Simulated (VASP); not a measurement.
# A VASP study of Cr2SbP (r2SCAN + D3(BJ) + U): structure first, properties next

Aim: relax Cr2SbP, then compute properties on the relaxed cell. The steps: rough relaxation of the start cell, full relaxation (r2SCAN + D3(BJ) + U), density, ELF and potential (r2SCAN + D3(BJ) + U), bands along the symmetry lines (r2SCAN + D3(BJ) + U), density of states (r2SCAN + D3(BJ) + U) and band structure (r2SCAN + D3(BJ) + U + SOC). The cell is invented: it takes the structure of a Materials Project entry for Cr2SbAs (space group 187 there), with some of its atoms replaced by other elements, volume scaled by an estimate. It may not be a known or stable phase.

Calculated with VASP 6.6.1; r2SCAN with D3(BJ), DFT+U (Cr d 6.2 eV), spin-polarised from a ferromagnetic start; plane waves and PAW (Sb, Cr_pv, P).

Most raw output is cut from this account.

### Step 1. The structure

Before any relaxation, the start is as follows. The structure is hexagonal, space group P-6m2 (No. 187). The conventional cell has a = 3.794 Å, b = 3.794 Å, c = 5.844 Å, α = 90.00°, β = 90.00°, γ = 120.00°. Nearest to Sb lie 6 Cr at 2.69 Å. Cr has 3 P at 2.58 Å and 3 Sb at 2.69 Å and 1 Cr at 2.73 Å nearest. Nearest to P lie 6 Cr at 2.58 Å. It derives from Cr2SbAs. it takes the structure of a Materials Project entry for Cr2SbAs (space group 187 there), with some of its atoms replaced by other elements, volume scaled by an estimate. Farther neighbours are not listed.

Structure file:

```
Sb Cr P
1.0
     3.79438    0.00000    0.00000
    -1.89719    3.28603    0.00000
     0.00000    0.00000    5.84426
Sb Cr P
1 2 1
Direct
  0.00000 0.00000 0.00000
  0.66667 0.33333 0.73390
  0.66667 0.33333 0.26610
  0.33333 0.66667 0.50000
```

### Step 2. Rough relaxation of the start cell

The start is only an estimate, so a cheap relaxation brings it near a minimum before any careful run. r2SCAN adds the kinetic-energy density, costs more than a GGA and is run with LASPH. A dispersion term adds the long-range attraction that semilocal functionals lack. D3 with Becke-Johnson damping keeps a finite attraction at short range. A Hubbard U penalises fractional filling of the localised shell, which semilocal functionals favour.

File INCAR:

```
SYSTEM = Cr2SbP
PREC = Normal
ENCUT = 400
EDIFF = 1E-05
NELM = 60
ISMEAR = -1
SIGMA = 0.05
LREAL = .FALSE.
ALGO = Normal
METAGGA = R2SCAN
IVDW = 12
VDW_S6 = 1
VDW_S8 = 0.78981345
VDW_A1 = 0.49484001
VDW_A2 = 5.73083694
LASPH = .TRUE.
NBANDS = 29
ISPIN = 2
MAGMOM = 0 3 3 0
LDAU = .TRUE.
LDAUTYPE = 2
LDAUL = -1 2 -1
LDAUU = 0 6.2 0
LDAUJ = 0 0 0
LDAUPRINT = 1
LMAXMIX = 4
LORBIT = 11
LWAVE = .FALSE.
LCHARG = .FALSE.
KPAR = 2
IBRION = 2
NSW = 40
ISIF = 3
EDIFFG = -0.04
```

File POSCAR:

```
Cr2SbP
1.0
    3.7943790000      0.0000000000      0.0000000000
   -1.8971890000      3.2860280000      0.0000000000
    0.0000000000      0.0000000000      5.8442630000
Sb Cr P
1 2 1
Direct
    0.0000000000      0.0000000000      0.0000000000
    0.6666666700      0.3333333300      0.7339000000
    0.6666666700      0.3333333300      0.2661000000
    0.3333333300      0.6666666700      0.5000000000
```

File KPOINTS:

```
Automatic mesh
0
Gamma
5 5 3
0 0 0
```

PAW data sets: Sb, Cr_pv and P (PBE family, release 64).

Started as:

```
$ mpirun -np 2 vasp_std
```

Wall time 4.7 min (2 MPI ranks of Intel Xeon 6975P-C (Granite Rapids), shared host); peak memory 0.34 GiB.

The magnetic state follows from one typed start and may not be the lowest. The k-mesh is coarse for a metal. A U on the itinerant d states of such a compound is hard to justify; it moves the bands at the Fermi level and favours large moments. This relaxation is a rough one on cheap settings, only to bring the start near its minimum. The PAW data sets were made with PBE, which is usual practice but a small mismatch for other functionals. The run keeps the 12 symmetry operations of its start, so it cannot find a distortion of lower symmetry.

Relaxation path:

| step | energy less that of the first step (eV) | largest force (eV/Å) | pressure (GPa) | volume (Å³) |
| --- | --- | --- | --- | --- |
| 1 | 0.0000 | 0.6976 | 8.45 | 72.87 |
| 2 | -0.5022 | 0.3563 | -4.10 | 83.40 |
| 3 | -0.5137 | 0.3869 | -3.43 | 82.53 |
| 4 | -0.5219 | 0.4281 | -2.35 | 81.29 |
| 5 | -0.6369 | 0.3101 | -1.78 | 80.25 |
| 6 | -0.7193 | 0.2003 | -0.41 | 78.67 |
| 7 | -0.7330 | 0.1879 | 0.45 | 77.95 |
| 8 | -0.7456 | 0.1698 | 5.14 | 76.41 |
| 9 | -0.7478 | 0.0324 | 0.74 | 77.73 |
| 10 | -0.7525 | 0.0137 | 1.56 | 76.97 |
| 11 | -0.7526 | 0.0186 | 1.31 | 77.17 |
| 12 | -0.7562 | 0.0003 | 1.07 | 77.42 |
| 13 | -0.7591 | 0.0264 | 0.70 | 77.74 |
| 14 | -0.7587 | 0.0707 | -0.05 | 78.38 |
| 15 | -0.7599 | 0.0470 | 0.34 | 78.02 |
| 16 | -0.7602 | 0.0431 | 0.22 | 78.16 |
| 17 | -0.7601 | 0.0324 | -0.12 | 78.55 |

| cell as run | before | after | change |
| --- | --- | --- | --- |
| a (Å) | 3.794 | 3.591 | -5.4 % |
| b (Å) | 3.794 | 3.591 | -5.4 % |
| c (Å) | 5.844 | 7.035 | +20.4 % |
| volume (Å³/atom) | 18.22 | 19.64 | +7.8 % |

The atoms that moved most (Å, as changes of fractional coordinates times the final cell):

| atom | dx | dy | dz | length |
| --- | --- | --- | --- | --- |
| Cr2 | 0.000 | 0.000 | -0.157 | 0.157 |
| Cr3 | 0.000 | 0.000 | 0.157 | 0.157 |

Final coordinates:

```xyz
4
Lattice="3.5905 0.0000 0.0000 -1.7953 3.1095 0.0000 0.0000 0.0000 7.0354" Properties=species:S:1:pos:R:3 pbc="T T T"
Sb    0.0000    0.0000    0.0000
Cr    1.7953    1.0365    5.0060
Cr    1.7953    1.0365    2.0294
P     0.0000    2.0730    3.5177
```

Numbers from this step:

* electrons: 34
* bands: 29
* irreducible k-points: 10
* symmetry operations: 12
* free energy (TOTEN): -60.3576 eV
* energy at zero smearing: -60.3517 eV
* Fermi energy: 7.275 eV
* pressure: -0.1186 GPa
* moment of the cell, from the last line of the log: 7.119 μB
* metallic: yes
* SCF cycles over all ionic steps: 183

Spin moment in the PAW sphere by atom:

| atom | spin moment in the PAW sphere (μB) |
| --- | --- |
| Sb1 | -0.23 |
| Cr2 | 3.94 |
| Cr3 | 3.94 |
| P4 | -0.47 |

It ends with a largest force of 0.032 eV/Å and a pressure of -0.12 GPa.

### Step 3. Full relaxation (r2SCAN + D3(BJ) + U)

Properties are meant for the cell that this level of theory prefers, so cell and atoms are relaxed first (ISIF = 3) until forces and stress are small; EDIFFG sets the threshold.

INCAR, as its differences from that of step 2:

```diff
@@ -1,6 +1,6 @@
 SYSTEM = Cr2SbP
-PREC = Normal
+PREC = Accurate
 ENCUT = 400
-EDIFF = 1E-05
-NELM = 60
+EDIFF = 1E-06
+NELM = 100
 ISMEAR = -1
@@ -31,4 +31,4 @@
 IBRION = 2
-NSW = 40
+NSW = 60
 ISIF = 3
-EDIFFG = -0.04
+EDIFFG = -0.01
```

File POSCAR:

```
Cr2SbP
1.0
    3.5905188203     -0.0000000360      0.0000000000
   -1.7952589682      3.1094800316      0.0000000000
    0.0000000000      0.0000000000      7.0353571317
Sb Cr P
1 2 1
Direct
    0.0000000000      0.0000000000      0.0000000000
    0.6666666700      0.3333333300      0.7115475594
    0.6666666700      0.3333333300      0.2884524406
    0.3333333300      0.6666666700      0.5000000000
```

File KPOINTS:

```
Automatic mesh
0
Gamma
7 7 3
0 0 0
```

Started as:

```
$ mpirun -np 2 vasp_std
```

The job ended after 3.5 min (2 MPI ranks; peak memory 0.45 GiB; 6.9 min of CPU time).

Relaxation path:

| step | energy less that of the first step (eV) | largest force (eV/Å) | pressure (GPa) | volume (Å³) |
| --- | --- | --- | --- | --- |
| 1 | 0.0000 | 0.1945 | 0.07 | 78.55 |
| 2 | -0.0030 | 0.1102 | 0.08 | 78.65 |
| 3 | -0.0046 | 0.0183 | 0.08 | 78.80 |
| 4 | -0.0050 | 0.0092 | -0.10 | 78.97 |
| 5 | -0.0050 | 0.0012 | -0.24 | 79.11 |
| 6 | -0.0054 | 0.0004 | -0.02 | 78.88 |

| conventional cell, symmetrised | before | after | change |
| --- | --- | --- | --- |
| a (Å) | 3.591 | 3.577 | -0.4 % |
| b (Å) | 3.591 | 3.577 | -0.4 % |
| c (Å) | 7.035 | 7.117 | +1.2 % |
| volume (Å³/atom) | 19.64 | 19.72 | +0.4 % |

The atoms that moved most (Å, as changes of fractional coordinates times the final cell):

| atom | dx | dy | dz | length |
| --- | --- | --- | --- | --- |
| Cr2 | 0.000 | 0.000 | -0.026 | 0.026 |
| Cr3 | 0.000 | 0.000 | 0.026 | 0.026 |

Final coordinates:

```cif
data_structure
_symmetry_space_group_name_H-M 'P 1'
_symmetry_Int_Tables_number 1
_cell_length_a 3.5773
_cell_length_b 3.5773
_cell_length_c 7.1173
_cell_angle_alpha 90.000
_cell_angle_beta 90.000
_cell_angle_gamma 120.000
_cell_volume 78.88
loop_
_atom_site_label
_atom_site_type_symbol
_atom_site_fract_x
_atom_site_fract_y
_atom_site_fract_z
_atom_site_occupancy
Sb1 Sb 0.00000 0.00000 0.00000 1
Cr2 Cr 0.66667 0.33333 0.70784 1
Cr3 Cr 0.66667 0.33333 0.29216 1
P4 P 0.33333 0.66667 0.50000 1
```

This step gave:

- irreducible k-points: 16
- free energy (TOTEN): -60.3897 eV
- energy at zero smearing: -60.3843 eV
- Fermi energy: 7.221 eV
- pressure: -0.01804 GPa
- moment of the cell, from the last line of the log: 7.306 μB
- SCF cycles over all ionic steps: 73

Spin moment in the PAW sphere by atom:

| atom | spin moment in the PAW sphere (μB) |
| --- | --- |
| Sb1 | -0.18 |
| Cr2 | 3.98 |
| Cr3 | 3.98 |
| P4 | -0.48 |

It ends with forces under 0.001 eV/Å and a pressure of -0.02 GPa.

### Step 4. Density, ELF and potential (r2SCAN + D3(BJ) + U)

The relaxed cell gets a fresh self-consistent run, on a basis set for its own volume, to fix the density and to check the remaining stress.

INCAR, as its differences from that of step 3:

```diff
@@ -28,7 +28,5 @@
 LWAVE = .FALSE.
-LCHARG = .FALSE.
-KPAR = 2
-IBRION = 2
-NSW = 60
-ISIF = 3
-EDIFFG = -0.01
+LCHARG = .TRUE.
+ISIF = 2
+LELF = .TRUE.
+LVHAR = .TRUE.
```

File POSCAR:

```
Cr2SbP
1.0
    3.5773215348     -0.0000000376      0.0000000000
   -1.7886603286      3.0980508534      0.0000000000
    0.0000000000      0.0000000000      7.1173283687
Sb Cr P
1 2 1
Direct
    0.0000000000      0.0000000000      0.0000000000
    0.6666666700      0.3333333300      0.7078437096
    0.6666666700      0.3333333300      0.2921562904
    0.3333333300      0.6666666700      0.5000000000
```

KPOINTS is that of step 3.

Started as:

```
$ mpirun -np 2 vasp_std
```

Elapsed: 46 s, on 2 MPI ranks; peak memory 0.34 GiB; 90 s of CPU time.

With spin, VASP writes an ELF for each channel.

Numbers from this step:

* SCF cycles: 18
* bands: 30
* free energy (TOTEN): -60.3912 eV
* energy at zero smearing: -60.3859 eV
* pressure: -0.02779 GPa

Valence electrons inside each PAW sphere by angular momentum. Sphere charges, by row:

| atom | s (e) | p (e) | d (e) | tot (e) |
| --- | --- | --- | --- | --- |
| Sb1 | 1.158 | 1.263 | 0.028 | 2.45 |
| Cr2 | 0.284 | 6.174 | 4.224 | 10.68 |
| Cr3 | 0.284 | 6.174 | 4.224 | 10.68 |
| P4 | 1.023 | 1.535 | 0 | 2.558 |

Spin density in the ac plane at fractional y = 0.333, with atoms of Cr within 0.2 Å of it.

Ten even steps from '_' (-0.1 e/Å³) to '@' (4.6 e/Å³), each cell a mean:
```
____________________________
____________________________
____________________________
____________________________
________________..::::..____
______________::==**++::..__
____________..--##@@%%==..__
______________::++%%##--..__
______________..::----..____
__________________....______
____________________________
____________________________
____________________________
____________________________
________________..::::..____
______________::==**++::..__
____________..--##@@%%==..__
______________::++%%##--..__
______________..::--::..____
__________________....______
____________________________
____________________________
____________________________
____________________________
```
Columns run along a (3.6 Å), rows up along c (7.1 Å). Atoms in or near the plane, at fractional coordinates: Cr at (0.67, 0.71), Cr at (0.67, 0.29).

Valence density in the ac plane at fractional y = 0.333, with atoms of Cr within 0.2 Å of it. It is the smooth field of the valence electrons, not physical close to the nuclei.

Ten steps, logarithmic in the rise over the least value, from '0' (0 e/Å³) to '9' (12 e/Å³), each cell a mean:
```
12221110000011
11111110000001
11111110111011
00000011222211
00000124676531
00000136898752
00000147999863
10000137999852
11111125777632
11111112444321
22222111111111
22222111100111
22222111111111
12221112232211
11111124676532
10001136898752
00000147999863
00000137999852
00000125677531
00000012344311
11111111111111
11111110000001
12221110000011
12222110000011
```
Columns run along a (3.6 Å), rows up along c (7.1 Å). Atoms in or near the plane, at fractional coordinates: Cr at (0.67, 0.71), Cr at (0.67, 0.29).

Electrostatic potential energy in the ac plane at fractional y = 0.333, with atoms of Cr within 0.2 Å of it. With pseudopotentials it is smooth inside the atoms' cores, unlike the true potential.

Values in eV, 24 rows by 14 columns, each cell a mean:
```
 -4  -7 -10  -9  -5  -3  -1   1   2   2   2   2   0  -2
 -3  -4  -5  -5  -4  -2   0   1   1   1   1   1   0  -1
 -1  -1  -2  -2  -1   0   0  -1  -1  -2  -2  -1   0   0
  0   1   1   1   0   0  -2  -4  -9 -11 -10  -6  -2  -1
  0   1   2   2   1  -1  -6 -21 -31 -36 -34 -25 -12  -3
 -1   1   2   2   0  -3 -15 -34 -46 -51 -50 -39 -24  -7
 -1   1   2   2   0  -5 -20 -41 -52 -54 -53 -47 -30 -11
 -1   1   2   2   0  -4 -18 -38 -51 -54 -53 -44 -27  -9
  0   1   1   1   0  -1  -8 -24 -35 -41 -39 -29 -15  -4
  0   0   0   0   0   0  -2  -9 -17 -21 -19 -12  -4  -1
  0  -2  -3  -2  -1   0   0  -1  -2  -2  -2  -1   0   0
 -1  -3  -4  -3  -2   0   1   1   0   0   0   1   1   1
 -1  -2  -3  -3  -1   0   1   0  -1  -2  -2  -1   0   1
  0  -1  -1  -1   0   0  -1  -4  -8 -11 -10  -5  -2   0
  0   1   1   1   0  -1  -6 -20 -31 -36 -34 -25 -12  -3
  0   1   2   2   0  -3 -14 -34 -46 -51 -50 -39 -23  -7
 -1   1   2   2   0  -5 -20 -41 -52 -54 -53 -47 -30 -11
 -1   1   2   2   0  -4 -18 -38 -50 -54 -53 -44 -27 -10
  0   1   2   2   0  -2  -8 -24 -35 -40 -38 -29 -15  -4
  0   1   1   1   1  -1  -3  -9 -17 -21 -19 -12  -5  -2
  0  -1  -1  -1   0   0  -1  -1  -2  -2  -2  -1  -1   0
 -2  -3  -4  -4  -3  -1   0   0   0   0   0   0   0   0
 -4  -7  -8  -7  -5  -3   0   1   2   2   2   1   0  -2
 -5  -9 -12 -10  -6  -3  -1   1   2   2   2   2   0  -2
```
Columns run along a (3.6 Å; values clipped at the 3rd and 97th percentile), rows up along c (7.1 Å). Atoms in or near the plane, at fractional coordinates: Cr at (0.67, 0.71), Cr at (0.67, 0.29).

In this run the pressure is -0.03 GPa, small enough to go on.

### Step 5. Bands along the symmetry lines (r2SCAN + D3(BJ) + U)

The mesh alone shows little of the dispersion and can miss band extrema, so KPOINTS_OPT adds a path through the symmetry points after the self-consistent cycle.

INCAR, as its differences from that of step 4:

```diff
@@ -16,5 +16,5 @@
 LASPH = .TRUE.
-NBANDS = 29
+NBANDS = 38
 ISPIN = 2
-MAGMOM = 0 3 3 0
+MAGMOM = -0.176 3.981 3.981 -0.478
 LDAU = .TRUE.
@@ -28,5 +28,3 @@
 LWAVE = .FALSE.
-LCHARG = .TRUE.
-ISIF = 2
-LELF = .TRUE.
-LVHAR = .TRUE.
+LCHARG = .FALSE.
+KPAR = 2
```

POSCAR is that of step 4.

KPOINTS is that of step 4.

File KPOINTS_OPT:

```
Line mode
16
Line-mode
Reciprocal
  0.00000000   0.00000000   0.00000000 GAMMA
  0.50000000   0.00000000   0.00000000 M

  0.50000000   0.00000000   0.00000000 M
  0.33333333   0.33333333   0.00000000 K

  0.33333333   0.33333333   0.00000000 K
  0.00000000   0.00000000   0.00000000 GAMMA

  0.00000000   0.00000000   0.00000000 GAMMA
  0.00000000   0.00000000   0.50000000 A

  0.00000000   0.00000000   0.50000000 A
  0.50000000   0.00000000   0.50000000 L

  0.50000000   0.00000000   0.50000000 L
  0.33333333   0.33333333   0.50000000 H

  0.33333333   0.33333333   0.50000000 H
  0.00000000   0.00000000   0.50000000 A

  0.50000000   0.00000000   0.50000000 L
  0.50000000   0.00000000   0.00000000 M

  0.33333333   0.33333333   0.00000000 K
  0.33333333   0.33333333   0.50000000 H
```

Started as:

```
$ mpirun -np 2 vasp_std
```

The job ended after 3.7 min (2 MPI ranks; peak memory 0.5 GiB).

Spin-orbit coupling is off here; with elements this heavy it splits and shifts levels by tenths of an eV or more.

Numbers from this step:

```yaml
bands: 38
pressure: 0.004331 GPa
```

Spin up. The electronic bands at the labelled points (eV, zero at the Fermi level; # counts the bands kept):

| point | #10 | #11 | #12 | #13 | #14 | #15 | #16 | #17 |
| --- | --- | --- | --- | --- | --- | --- | --- | --- |
| Γ | -2.97 | -1.75 | -1.75 | 0.08 | 2.39 | 2.39 | 2.92 | 2.94 |
| 0.47 of the way | -3.12 | -2.35 | -1.74 | -0.73 | 1.24 | 1.27 | 1.32 | 2.93 |
| M | -2.76 | -2.50 | -2.33 | -1.67 | -0.29 | -0.09 | 0.61 | 2.93 |
| 0.53 of the way | -2.74 | -2.60 | -2.45 | -1.56 | -0.96 | 0.03 | 0.69 | 1.30 |
| K | -2.72 | -2.66 | -2.59 | -2.36 | 0.14 | 0.20 | 0.34 | 0.40 |
| 0.53 of the way | -3.03 | -2.43 | -1.72 | -0.97 | -0.07 | 1.57 | 2.00 | 2.05 |
| Γ | -2.97 | -1.75 | -1.75 | 0.08 | 2.39 | 2.39 | 2.92 | 2.94 |
| 0.47 of the way | -2.93 | -1.84 | -1.84 | -0.66 | 2.59 | 2.59 | 2.93 | 2.94 |
| A | -2.86 | -1.97 | -1.97 | -1.39 | 2.91 | 2.91 | 2.93 | 2.94 |
| 0.53 of the way | -2.92 | -2.08 | -1.76 | -0.87 | 0.02 | 0.50 | 2.02 | 2.31 |
| L | -2.71 | -2.45 | -2.43 | -2.08 | 0.73 | 1.37 | 1.54 | 1.55 |
| 0.47 of the way | -2.52 | -2.45 | -2.36 | -1.86 | -0.23 | 0.06 | 1.27 | 2.08 |
| H | -2.72 | -2.42 | -1.91 | -1.77 | -1.18 | -0.92 | 1.66 | 2.87 |
| 0.53 of the way | -2.91 | -2.22 | -1.61 | -0.52 | -0.06 | 0.42 | 1.43 | 1.65 |
| A | -2.86 | -1.97 | -1.97 | -1.39 | 2.91 | 2.91 | 2.93 | 2.94 |
| jump to L | -2.71 | -2.45 | -2.43 | -2.08 | 0.73 | 1.37 | 1.54 | 1.55 |
| 0.53 of the way | -2.75 | -2.61 | -2.33 | -1.88 | 0.09 | 0.36 | 0.95 | 2.67 |
| M | -2.76 | -2.50 | -2.33 | -1.67 | -0.29 | -0.09 | 0.61 | 2.93 |
| jump to K | -2.72 | -2.66 | -2.59 | -2.36 | 0.14 | 0.20 | 0.34 | 0.40 |
| 0.53 of the way | -2.73 | -2.51 | -2.24 | -2.01 | -0.70 | -0.60 | 1.14 | 1.79 |
| H | -2.72 | -2.42 | -1.91 | -1.77 | -1.18 | -0.92 | 1.66 | 2.87 |

Of the projections kept (Sb, Cr, P), the largest for each band there; the rest of the weight can lie on other orbitals:

| point | #10 | #11 | #12 | #13 | #14 | #15 | #16 | #17 |
| --- | --- | --- | --- | --- | --- | --- | --- | --- |
| Γ | Cr 0.92 | Cr 1.00 | Cr 1.00 | Cr 0.40 | P 0.48 | P 0.48 | Cr 1.00 | Cr 1.00 |
| M | Cr 0.95 | Cr 0.66 | Cr 0.93 | Cr 1.00 | Cr 0.87 | Sb 0.46 | Cr 0.90 | Cr 1.00 |
| K | Cr 0.92 | Cr 0.88 | Cr 0.92 | Cr 0.85 | Cr 0.81 | Cr 0.84 | Cr 0.80 | Cr 0.80 |
| Γ | Cr 0.92 | Cr 1.00 | Cr 1.00 | Cr 0.40 | P 0.48 | P 0.48 | Cr 1.00 | Cr 1.00 |
| A | Cr 0.92 | Cr 0.97 | Cr 0.97 | Cr 0.79 | P 0.58 | P 0.58 | Cr 1.00 | Cr 1.00 |
| L | Cr 0.86 | Cr 0.90 | Cr 0.94 | Cr 0.93 | Cr 0.71 | Cr 0.59 | Cr 0.71 | Sb 0.60 |

Spin down. The electronic bands at the labelled points (eV, zero at the Fermi level; # counts the bands kept):

| point | #3 | #4 | #5 | #6 | #7 | #8 | #9 | #10 |
| --- | --- | --- | --- | --- | --- | --- | --- | --- |
| Γ | -1.05 | -0.55 | -0.55 | 2.41 | 2.69 | 2.69 | 4.69 | 4.69 |
| 0.47 of the way | -2.68 | -1.27 | -1.19 | -0.99 | 1.30 | 2.80 | 4.23 | 4.43 |
| M | -4.46 | -3.00 | -2.15 | -1.45 | 0.31 | 2.39 | 3.11 | 5.33 |
| 0.53 of the way | -4.18 | -2.84 | -2.63 | -2.06 | -1.68 | 3.35 | 3.91 | 4.89 |
| K | -3.86 | -3.58 | -3.13 | -2.59 | -2.05 | 3.73 | 3.93 | 4.73 |
| 0.53 of the way | -2.92 | -1.77 | -1.37 | -1.25 | 0.16 | 3.25 | 4.22 | 4.94 |
| Γ | -1.05 | -0.55 | -0.55 | 2.41 | 2.69 | 2.69 | 4.69 | 4.69 |
| 0.47 of the way | -2.00 | -0.52 | -0.52 | 2.48 | 2.48 | 3.15 | 4.75 | 4.75 |
| A | -3.73 | -0.49 | -0.49 | 2.27 | 2.27 | 3.92 | 4.85 | 4.85 |
| 0.53 of the way | -3.24 | -2.41 | -1.89 | -1.07 | 1.04 | 3.29 | 3.57 | 4.66 |
| L | -5.02 | -2.28 | -1.90 | -1.45 | 0.31 | 2.46 | 2.92 | 3.57 |
| 0.47 of the way | -4.78 | -2.45 | -2.38 | -1.73 | -1.23 | 2.61 | 3.29 | 4.39 |
| H | -3.98 | -3.85 | -3.81 | -1.84 | -1.59 | 2.69 | 3.78 | 5.14 |
| 0.53 of the way | -3.20 | -2.31 | -1.61 | -1.45 | 0.15 | 3.66 | 3.85 | 4.40 |
| A | -3.73 | -0.49 | -0.49 | 2.27 | 2.27 | 3.92 | 4.85 | 4.85 |
| jump to L | -5.02 | -2.28 | -1.90 | -1.45 | 0.31 | 2.46 | 2.92 | 3.57 |
| 0.53 of the way | -4.70 | -2.73 | -1.96 | -1.45 | 0.31 | 2.48 | 2.81 | 4.55 |
| M | -4.46 | -3.00 | -2.15 | -1.45 | 0.31 | 2.39 | 3.11 | 5.33 |
| jump to K | -3.86 | -3.58 | -3.13 | -2.59 | -2.05 | 3.73 | 3.93 | 4.73 |
| 0.53 of the way | -4.00 | -3.84 | -3.39 | -2.15 | -1.79 | 3.17 | 4.07 | 4.27 |
| H | -3.98 | -3.85 | -3.81 | -1.84 | -1.59 | 2.69 | 3.78 | 5.14 |

Of the projections kept (Sb, Cr, P), the largest for each band there; the rest of the weight can lie on other orbitals:

| point | #3 | #4 | #5 | #6 | #7 | #8 | #9 | #10 |
| --- | --- | --- | --- | --- | --- | --- | --- | --- |
| Γ | P 0.46 | P 0.70 | P 0.70 | Cr 0.89 | Sb 0.83 | Sb 0.83 | Cr 0.97 | Cr 0.97 |
| M | P 0.49 | P 0.56 | Sb 0.45 | P 0.75 | Sb 0.83 | Cr 0.92 | Cr 0.81 | Cr 0.49 |
| K | P 0.72 | Sb 0.85 | P 0.41 | P 0.73 | Sb 0.76 | Cr 0.91 | Cr 0.80 | Cr 0.84 |
| Γ | P 0.46 | P 0.70 | P 0.70 | Cr 0.89 | Sb 0.83 | Sb 0.83 | Cr 0.97 | Cr 0.97 |
| A | P 0.55 | P 0.74 | P 0.74 | Sb 0.70 | Sb 0.70 | Cr 0.94 | Cr 1.00 | Cr 1.00 |
| L | P 0.57 | P 0.67 | Sb 0.67 | P 0.75 | Sb 0.84 | Cr 0.87 | Cr 0.88 | Cr 0.83 |

There is no gap at this level.

(Part 1 of 2 ends here.)

[Lines on the potential files, build, host, timing and source positions are cut from VASP's logs without a mark.]

[Logs are printed without paths, hosts, clocks, repeated set-up lines and the standing remarks that a program may print on its own settings, such as how far it seeks lower states.]

[Hosts, paths, dates, database ids (printed as entryN), source tags and the programs' standing remarks are cut or masked in the printed files.]

[A measured line is paired with the nearest computed mode of its activity, which favours agreement.]

[In band tables of VASP the shares of atoms and orbitals are scaled to a sum of 1 inside the atoms' spheres.]
